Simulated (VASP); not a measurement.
# Sn8Au7 (a cell with a defect) in VASP: further runs

Runs on Sn8Au7 (a cell with a defect). Level: PBE. Tasks: single point.

Everything below comes from runs of VASP 6.6.1. Logs are shortened: lines on timing, memory, paths and dates and some standing lists are left out, and cuts for length are marked.

### 1 The structure

The cell holds a defect, 15 atoms: a = 8.582 Å, b = 8.582 Å, c = 5.482 Å, α = 90.00°, β = 90.00°, γ = 60.00°.

### 2 Single point, PBE

The input, INCAR:

```
ALGO = Fast
EDIFF = 1E-6
ENCUT = 520
GGA = PE
ISIF = 2
ISMEAR = 0
LASPH = T
LCHARG = F
LREAL = Auto
LWAVE = F
NBANDS = 108
NELM = 60
PREC = Accurate
SIGMA = 0.1
```

The input, KPOINTS:

```
k-points
0
Gamma
  2 2 3
```

The input, POSCAR:

```
Sn8Au7
1.0
    4.2908423200      7.4319569100      0.0000000000
   -4.2908423200      7.4319569100      0.0000000000
    0.0000000000      0.0000000000      5.4824140000
Au Sn
7 8
Direct
   -0.0010668538      0.5009723356      0.0000944839
   -0.0009165640      1.0009417378      0.0001025096
   -0.0008558436      1.0012464662      0.5001036040
    0.4986250299      0.5009520788      0.0000952135
    0.4988304051      0.5009780021      0.5000928423
    0.4990675042      1.0009605684      0.0000966727
    0.4994062021      1.0007133674      0.5001036040
    0.1563334235      0.1868011010      0.2701474205
    0.3130338577      0.3437709461      0.7298573220
    0.1558277285      0.6581726853      0.2703579117
    0.3324301483      0.8342933816      0.7740887500
    0.6657639854      0.1676282254      0.2260947459
    0.8416578464      0.3440049753      0.7302319745
    0.6847104536      0.6579329606      0.2700077010
    0.8421623297      0.8151396634      0.7300293265
```

Potentials or basis: VASP PAW PBE potentials, release 64 (Au, Sn_d).

The run is started by

```console
cat potpaw_PBE.64/Au/POTCAR potpaw_PBE.64/Sn_d/POTCAR > POTCAR
mpirun -np 1 vasp_std > vasp.out
```

OUTCAR:

```text
EDIFF = 1E-6
   ENCUT = 520
   GGA = PE
   ISIF = 2
   ISMEAR = 0
   LASPH = T
   LREAL = Auto
   NELM = 60
   PREC = Accurate

 ion  position               nearest neighbor table
   1  0.999  0.501  0.000-  13 2.76  14 2.76   8 2.76  15 2.76   9 2.76  10 2.76
   2  0.999  0.001  0.000-   3 2.74   3 2.74  12 2.77  11 2.77  15 2.95  10 2.95  13 2.95   8 2.95

   3  0.999  0.001  0.500-   2 2.74   2 2.74   8 2.84  13 2.85  10 2.85  15 2.85  11 2.90  12 2.90

   4  0.499  0.501  0.000-   5 2.74   5 2.74  12 2.77  11 2.77   9 2.95  10 2.95  13 2.95  14 2.95
[... 7 lines left out ...]
   8  0.156  0.187  0.270-   1 2.76   3 2.84   7 2.85   6 2.95   2 2.95   9 3.43  13 3.44
   9  0.313  0.344  0.730-   1 2.76   5 2.85   7 2.85   4 2.95   6 2.95   8 3.43  10 3.44
  10  0.156  0.658  0.270-   1 2.76   5 2.85   3 2.85   2 2.95   4 2.95  15 3.43   9 3.44
  11  0.332  0.834  0.774-   6 2.77   4 2.77   2 2.77   3 2.90   5 2.90   7 2.90
  12  0.666  0.168  0.226-   2 2.77   4 2.77   6 2.77   7 2.90   5 2.90   3 2.90
  13  0.842  0.344  0.730-   1 2.76   3 2.85   5 2.85   4 2.95   2 2.95  14 3.44   8 3.44
  14  0.685  0.658  0.270-   1 2.76   7 2.85   5 2.85   6 2.95   4 2.95  13 3.44  15 3.44
  15  0.842  0.815  0.730-   1 2.76   7 2.84   3 2.85   2 2.95   6 2.95  10 3.43  14 3.44

  LATTYP: Found a hexagonal cell.
 ALAT       =     8.5816846439
 C/A-ratio  =     0.6388505553

  Lattice vectors:

 A1 = (   4.2908423200,  -7.4319569100,   0.0000000000)
 A2 = (   4.2908423200,   7.4319569100,   0.0000000000)
 A3 = (   0.0000000000,   0.0000000000,   5.4824140000)

Analysis of symmetry for initial positions (statically):
=====================================================================
 Subroutine PRICEL returns:
 Original cell was already a primitive cell.

 Routine SETGRP: Setting up the symmetry group for a
 hexagonal supercell.

 Subroutine GETGRP returns: Found  1 space group operations
 (whereof  1 operations were pure point group operations)
 out of a pool of 24 trial point group operations.

The static configuration has the point symmetry C_1 .

Analysis of symmetry for dynamics (positions and initial velocities):
=====================================================================
 Subroutine PRICEL returns:
 Original cell was already a primitive cell.

 Routine SETGRP: Setting up the symmetry group for a
 hexagonal supercell.

 Subroutine GETGRP returns: Found  1 space group operations
 (whereof  1 operations were pure point group operations)
 out of a pool of 24 trial point group operations.

The dynamic configuration has the point symmetry C_1 .

 Subroutine INISYM returns: Found  1 space group operations
 (whereof  1 operations are pure point group operations),
 and found     1 'primitive' translations

----------------------------------------------------------------------------------------

                                     Primitive cell

  volume of cell :     349.6613

  direct lattice vectors                    reciprocal lattice vectors
     4.290842320  7.431956910  0.000000000     0.116527237  0.067277032  0.000000000
    -4.290842320  7.431956910  0.000000000    -0.116527237  0.067277032  0.000000000
     0.000000000  0.000000000  5.482414000     0.000000000  0.000000000  0.182401402

  length of vectors
     8.581684644  8.581684644  5.482414000     0.134554063  0.134554063  0.182401402

  position of ions in fractional coordinates (direct lattice)
     0.998933146  0.500972336  0.000094484
     0.999083436  0.000941738  0.000102510
     0.999144156  0.001246466  0.500103604
     0.498625030  0.500952079  0.000095214
     0.498830405  0.500978002  0.500092842
     0.499067504  0.000960568  0.000096673
     0.499406202  0.000713367  0.500103604
     0.156333424  0.186801101  0.270147421
     0.313033858  0.343770946  0.729857322
     0.155827729  0.658172685  0.270357912
     0.332430148  0.834293382  0.774088750
     0.665763985  0.167628225  0.226094746
     0.841657846  0.344004975  0.730231975
     0.684710454  0.657932961  0.270007701
     0.842162330  0.815139663  0.730029327

  ion indices of the primitive-cell ions
   primitive index   ion index
                 1           1
[... 27 lines left out ...]
    -0.058263619  0.033638516  0.000000000     0.000000000  0.500000000  0.000000000
     0.000000000  0.000000000  0.060800467     0.000000000  0.000000000  0.333333333

  Length of vectors
     0.067277032  0.067277032  0.060800467

  Shift w.r.t. Gamma in fractional coordinates (k-lattice)
     0.000000000  0.000000000  0.000000000

 Subroutine IBZKPT returns following result:
 ===========================================

 Found      8 irreducible k-points:

 Following reciprocal coordinates:
            Coordinates               Weight
  0.000000  0.000000  0.000000      1.000000
  0.500000 -0.000000  0.000000      1.000000
  0.500000  0.500000  0.000000      1.000000
 -0.000000  0.500000  0.000000      1.000000
  0.000000  0.000000  0.333333      2.000000
  0.500000 -0.000000  0.333333      2.000000
  0.500000  0.500000  0.333333      2.000000
 -0.000000  0.500000  0.333333      2.000000
   k-points           NKPTS =      8   k-points in BZ     NKDIM =      8   number of bands    NBANDS=    108
   number of dos      NEDOS =    301   number of ions     NIONS =     15
   total plane-waves  NPLWV = 172032
   dimension x,y,z NGX =    64 NGY =   64 NGZ =   42
   dimension x,y,z NGXF=   128 NGYF=  128 NGZF=   84
   ions per type =               7   8
   NGX,Y,Z   is equivalent  to a cutoff of  12.40, 12.40, 12.74 a.u.
   NGXF,Y,Z  is equivalent  to a cutoff of  24.80, 24.80, 25.47 a.u.
 SYSTEM =  unknown system
   PREC   = accura    normal or accurate (medium, high low for compatibility)
   ISTART =      0    job   : 0-new  1-cont  2-samecut
   ICHARG =      2    charge: 1-file 2-atom 10-const
   ISPIN  =      1    spin polarized calculation?
   LNONCOLLINEAR =      F non collinear calculations
   LSORBIT =      F    spin-orbit coupling
   LASPH  =      T    aspherical Exc in radial PAW
   ENCUT  =  520.0 eV  38.22 Ry    6.18 a.u.  15.96 15.96 10.19*2*pi/ulx,y,z
   NELM   =     60;   NELMIN=  2; NELMDL= -5     # of ELM steps
   EDIFF  = 0.1E-05   stopping-criterion for ELM
   LREAL  =      T    real-space projection
   EDIFFG = 0.1E-04   stopping-criterion for IOM
   NSW    =      0    number of steps for IOM
   IBRION =     -1    ionic relax: 0-MD 1-quasi-New 2-CG
   NFREE  =      0    steps in history (QN), initial steepest desc. (CG)
   ISIF   =      2    stress and relaxation
   ISYM   =      2    0-nonsym 1-usesym 2-fastsym
   POTIM  = 0.5000    time-step for ionic-motion
   TEBEG  =    0.0;   TEEND  =   0.0 temperature during run
   PSTRESS=    0.0 pullay stress
   NELECT =     189.0000    total number of electrons
   NUPDOWN=      -1.0000    fix difference up-down
   EMIN   =  10.00;   EMAX   =-10.00  energy-range for DOS
   EFERMI =   0.00;   METHOD = LEGACY
   ISMEAR =     0;   SIGMA  =   0.10  broadening in eV -4-tet -1-fermi 0-gaus
   EFERMI_NEDOS =   21; number of points for ismear=-14 and -15
   IALGO  =     68    algorithm
   IMIX   =      4    mixing-type and parameters
     AMIX     =   0.40;   BMIX     =  1.00
     AMIX_MAG =   1.60;   BMIX_MAG =  1.00
  volume/ion in A,a.u.               =      23.31       157.31
  Fermi-wavevector in a.u.,A,eV,Ry     =   1.333561  2.520065 24.196399  1.778385
  Thomas-Fermi vector in A             =   2.462410
   LORBIT       =      0    0 simple, 1 ext, 2 COOP (PROOUT), +10 PAW based schemes
   GGA     = PE    functional components
   LHFCALC =     F    Hartree Fock is set to
   AEXX    =    0.0000 exact exchange contribution
   IVDW    =     0    specifies the selected vdW correction
   LEPSILON=     F    determine dielectric tensor
   LRPA    =     F    only Hartree local field effects (RPA)
 non-spin polarized calculation
 RMM-DIIS sequential band-by-band and
 Gauss-broadening in eV      SIGMA  =   0.10
  energy-cutoff  :      520.00
  volume of cell :      349.66
 maximum number of plane-waves:      9432
 NGX is ok and might be reduce to    64
   NGX = 31   NGY = 31   NGZ = 21

 number of electron     188.9999967 magnetization

 Free energy of the ion-electron system (eV)
  ---------------------------------------------------
  ext. energy  EPLUGINS =         0.00000000
  ---------------------------------------------------
  free energy    TOTEN  =       -55.72042789 eV

  energy without entropy =      -55.69105615  energy(sigma->0) =      -55.70574202

 E-fermi :   8.1085     XC(G=0): -10.8767

 val. band max:        8.1073931135   @ k =   0.5000  -0.0000   0.3333
 cond. band min:       8.4962221701   @ k =   0.5000  -0.0000   0.3333
 fundamental gap:      0.3888290567
 Fermi energy:         8.1084833904

 k-point     1 :       0.0000    0.0000    0.0000
  band No.  band energies     occupation
      1     -13.4105      2.00000
      2     -13.4047      2.00000
      3     -13.4047      2.00000
      4     -13.3921      2.00000
      5     -13.3842      2.00000
      6     -13.3842      2.00000
[... 861 lines left out ...]
    105      11.2082      0.00000
    106      11.5473      0.00000
 [bands above 106 left out]

------------------------ aborting loop because EDIFF is reached ----------------------------------------

  FORCE on cell =-STRESS in cart. coord.  units (eV):
  Direction    XX          YY          ZZ          XY          YZ          ZX
  --------------------------------------------------------------------------------------
  -------------------------------------------------------------------------------------
  Total        8.7291947      8.7180032      8.5151690     -0.0021646      0.0065419      0.0057272
  in kB       39.9979011     39.9466206     39.0172172     -0.0099183      0.0299757      0.0262426
  external PRESSURE =      39.6539130 kB  Pullay stress =       0.0000000 kB

 VOLUME and BASIS-vectors are now :
 -----------------------------------------------------------------------------
  energy-cutoff  :      520.00
  volume of cell :      349.66
      direct lattice vectors                 reciprocal lattice vectors
     4.290842320  7.431956910  0.000000000     0.116527237  0.067277032  0.000000000
    -4.290842320  7.431956910  0.000000000    -0.116527237  0.067277032  0.000000000
     0.000000000  0.000000000  5.482414000     0.000000000  0.000000000  0.182401402

 POSITION                                       TOTAL-FORCE (eV/Angst)
 -----------------------------------------------------------------------------------
      2.13667     11.14723      0.00052         0.000629     -0.000480     -0.000229
      4.28287      7.43214      0.00056         0.000670     -0.000384     -0.000099
      4.28182      7.43486      2.74178         0.000527     -0.000675     -0.000521
     -0.00998      7.42881      0.00052        -0.000115     -0.000036     -0.000166
     -0.00922      7.43053      2.74172         0.000396     -0.000957     -0.000373
      2.13730      3.71619      0.00053         0.000372      0.000035     -0.000303
      2.13981      3.71687      2.74178         0.000749     -0.000512     -0.000442
     -0.13073      2.55016      1.48106         0.002152      0.002170      0.010848
     -0.13189      4.88135      4.00138         0.001498     -0.003290     -0.012522
     -2.15548      6.04962      1.48221         0.004497     -0.003316      0.007696
     -2.15342      8.67104      4.24388        -0.007322      0.001398     -0.001980
      2.13742      6.19373      1.23955        -0.004614      0.002060      0.002470
      2.13535      8.81180      4.00343         0.004715      0.003794     -0.002401
      0.11490      9.97847      1.48029        -0.001388     -0.003741      0.007213
      0.11595     12.31700      4.00232        -0.002766      0.003934     -0.009192
 -----------------------------------------------------------------------------------
    total drift:                               -0.017504      0.005967      0.007615

  FREE ENERGIE OF THE ION-ELECTRON SYSTEM (eV)
  ---------------------------------------------------
  free  energy   TOTEN  =       -55.7204278915 eV

  energy  without entropy=      -55.6910561530  energy(sigma->0) =      -55.70574202
```

Wall time 6.7 min (1 thread of Intel Xeon Platinum 8488C (Sapphire Rapids), shared host); peak memory 0.51 GiB.

What came out:

```
Free energy            : -55.7204 eV
Pressure               : 4.0 GPa
Largest force          : 0.013 eV/Å
Band gap on the k mesh : none (metal or under the smearing width)
```

Forces in eV/Å, atoms in the order of the input:
```
Au   0.001  0.000  0.000
Au   0.001  0.000  0.000
Au   0.001 -0.001 -0.001
Au   0.000  0.000  0.000
Au   0.000 -0.001  0.000
Au   0.000  0.000  0.000
Au   0.001 -0.001  0.000
Sn   0.002  0.002  0.011
Sn   0.001 -0.003 -0.013
Sn   0.004 -0.003  0.008
Sn  -0.007  0.001 -0.002
Sn  -0.005  0.002  0.002
Sn   0.005  0.004 -0.002
Sn  -0.001 -0.004  0.007
Sn  -0.003  0.004 -0.009
```

Stress tensor (GPa, compression positive):
```
4.00 0.00 0.00
0.00 3.99 0.00
0.00 0.00 3.90
```

Caveat: the k mesh is coarse (spacing up to 0.42 Å⁻¹), so the values aren't converged. Spin-orbit coupling is left out, which matters for the levels of Au.

### 3 Single point, PBE

The input, INCAR:

```
  ALGO = Fast
  EDIFF = 1E-6
  ENCUT = 520
  GGA = PE
  ISIF = 2
  ISMEAR = 0
  LASPH = True
  LCHARG = False
  LREAL = Auto
  LWAVE = False
  NBANDS = 108
  NELM = 60
  PREC = Accurate
  SIGMA = 0.1
```

KPOINTS is that of step 2.

The input, POSCAR:

```
Sn8Au7
1.0
    4.2908423200      7.4319569100      0.0000000000
   -4.2908423200      7.4319569100      0.0000000000
    0.0000000000      0.0000000000      5.4824140000
Au Sn
7 8
Direct
   -0.0009982768      0.5009055079     -0.0691576740
    0.0049087297      0.9979594368      0.0024755518
    0.0087221801      0.9961513802      0.4966793825
    0.4959687204      0.5068080839      0.0024779230
    0.4941462278      0.5105996406      0.4966832129
    0.4960568143      0.9979675906      0.0024839423
    0.4942852480      0.9959764871      0.4966903266
    0.1471224505      0.2048034328      0.2623915304
    0.3335355079      0.3336042589      0.7331345280
    0.1470168869      0.6490003763      0.2624022921
    0.3323557226      0.8342448249      0.7679950839
    0.6656841920      0.1675770977      0.2353025510
    0.8316827133      0.3336693070      0.7332443336
    0.7028983996      0.6489232164      0.2623758439
    0.8317969149      0.8354540057      0.7332000101
```

Potentials or basis: VASP PAW PBE potentials, release 64 (Au, Sn_d).

The run is started by

```console
cat potpaw_PBE.64/Au/POTCAR potpaw_PBE.64/Sn_d/POTCAR > POTCAR
mpirun -np 1 vasp_std > vasp.out
```

It took 6.2 min on 1 thread of Intel Xeon Platinum 8488C (Sapphire Rapids), shared host; peak memory 0.5 GiB.

It converged, with:

```yaml
Free_energy: -55.5452 eV
Pressure: 4.1 GPa
Largest_force: 0.534 eV/Å
Band_gap_on_the_k_mesh: none (metal or under the smearing width)
```

Forces on the atoms (eV/Å):
```
Au   0.001  0.000  0.534
Au  -0.048 -0.028 -0.055
Au  -0.013 -0.009 -0.040
Au   0.052 -0.030 -0.056
Au   0.015 -0.009 -0.041
Au   0.001  0.057 -0.056
Au   0.000  0.016 -0.040
Sn   0.099 -0.055  0.022
Sn  -0.111 -0.065 -0.082
Sn  -0.002  0.116  0.026
Sn   0.001  0.003  0.037
Sn  -0.005  0.001 -0.104
Sn   0.004  0.123 -0.090
Sn  -0.104 -0.060  0.032
Sn   0.108 -0.059 -0.087
```

Stress tensor (GPa, compression positive):
```
 4.13 -0.01  0.00
-0.01  4.13  0.00
 0.00  0.00  3.92
```

Levels at points of the mesh, in eV from the Fermi level:
| k point | band 91 | band 92 | band 93 | band 94 | band 95 | band 96 | band 97 | band 98 | band 99 | band 100 |
| --- | --- | --- | --- | --- | --- | --- | --- | --- | --- | --- |
| (0.00, 0.00, 0.00) | -1.46 | -1.40 | -1.31 | -1.09 | -1.09 | -0.50 | 0.86 | 1.04 | 1.04 | 1.49 |
| (0.50, 0.00, 0.00) | -0.93 | -0.84 | -0.64 | -0.48 | -0.15 | 0.71 | 1.21 | 1.24 | 1.43 | 1.46 |
| (0.50, 0.50, 0.00) | -0.93 | -0.84 | -0.64 | -0.48 | -0.15 | 0.71 | 1.21 | 1.24 | 1.43 | 1.46 |
| (0.00, 0.50, 0.00) | -0.93 | -0.84 | -0.64 | -0.48 | -0.15 | 0.71 | 1.21 | 1.24 | 1.43 | 1.46 |

Caveat: the k mesh is coarse (spacing up to 0.42 Å⁻¹), so the values aren't converged. Spin-orbit coupling is left out, which matters for the levels of Au.
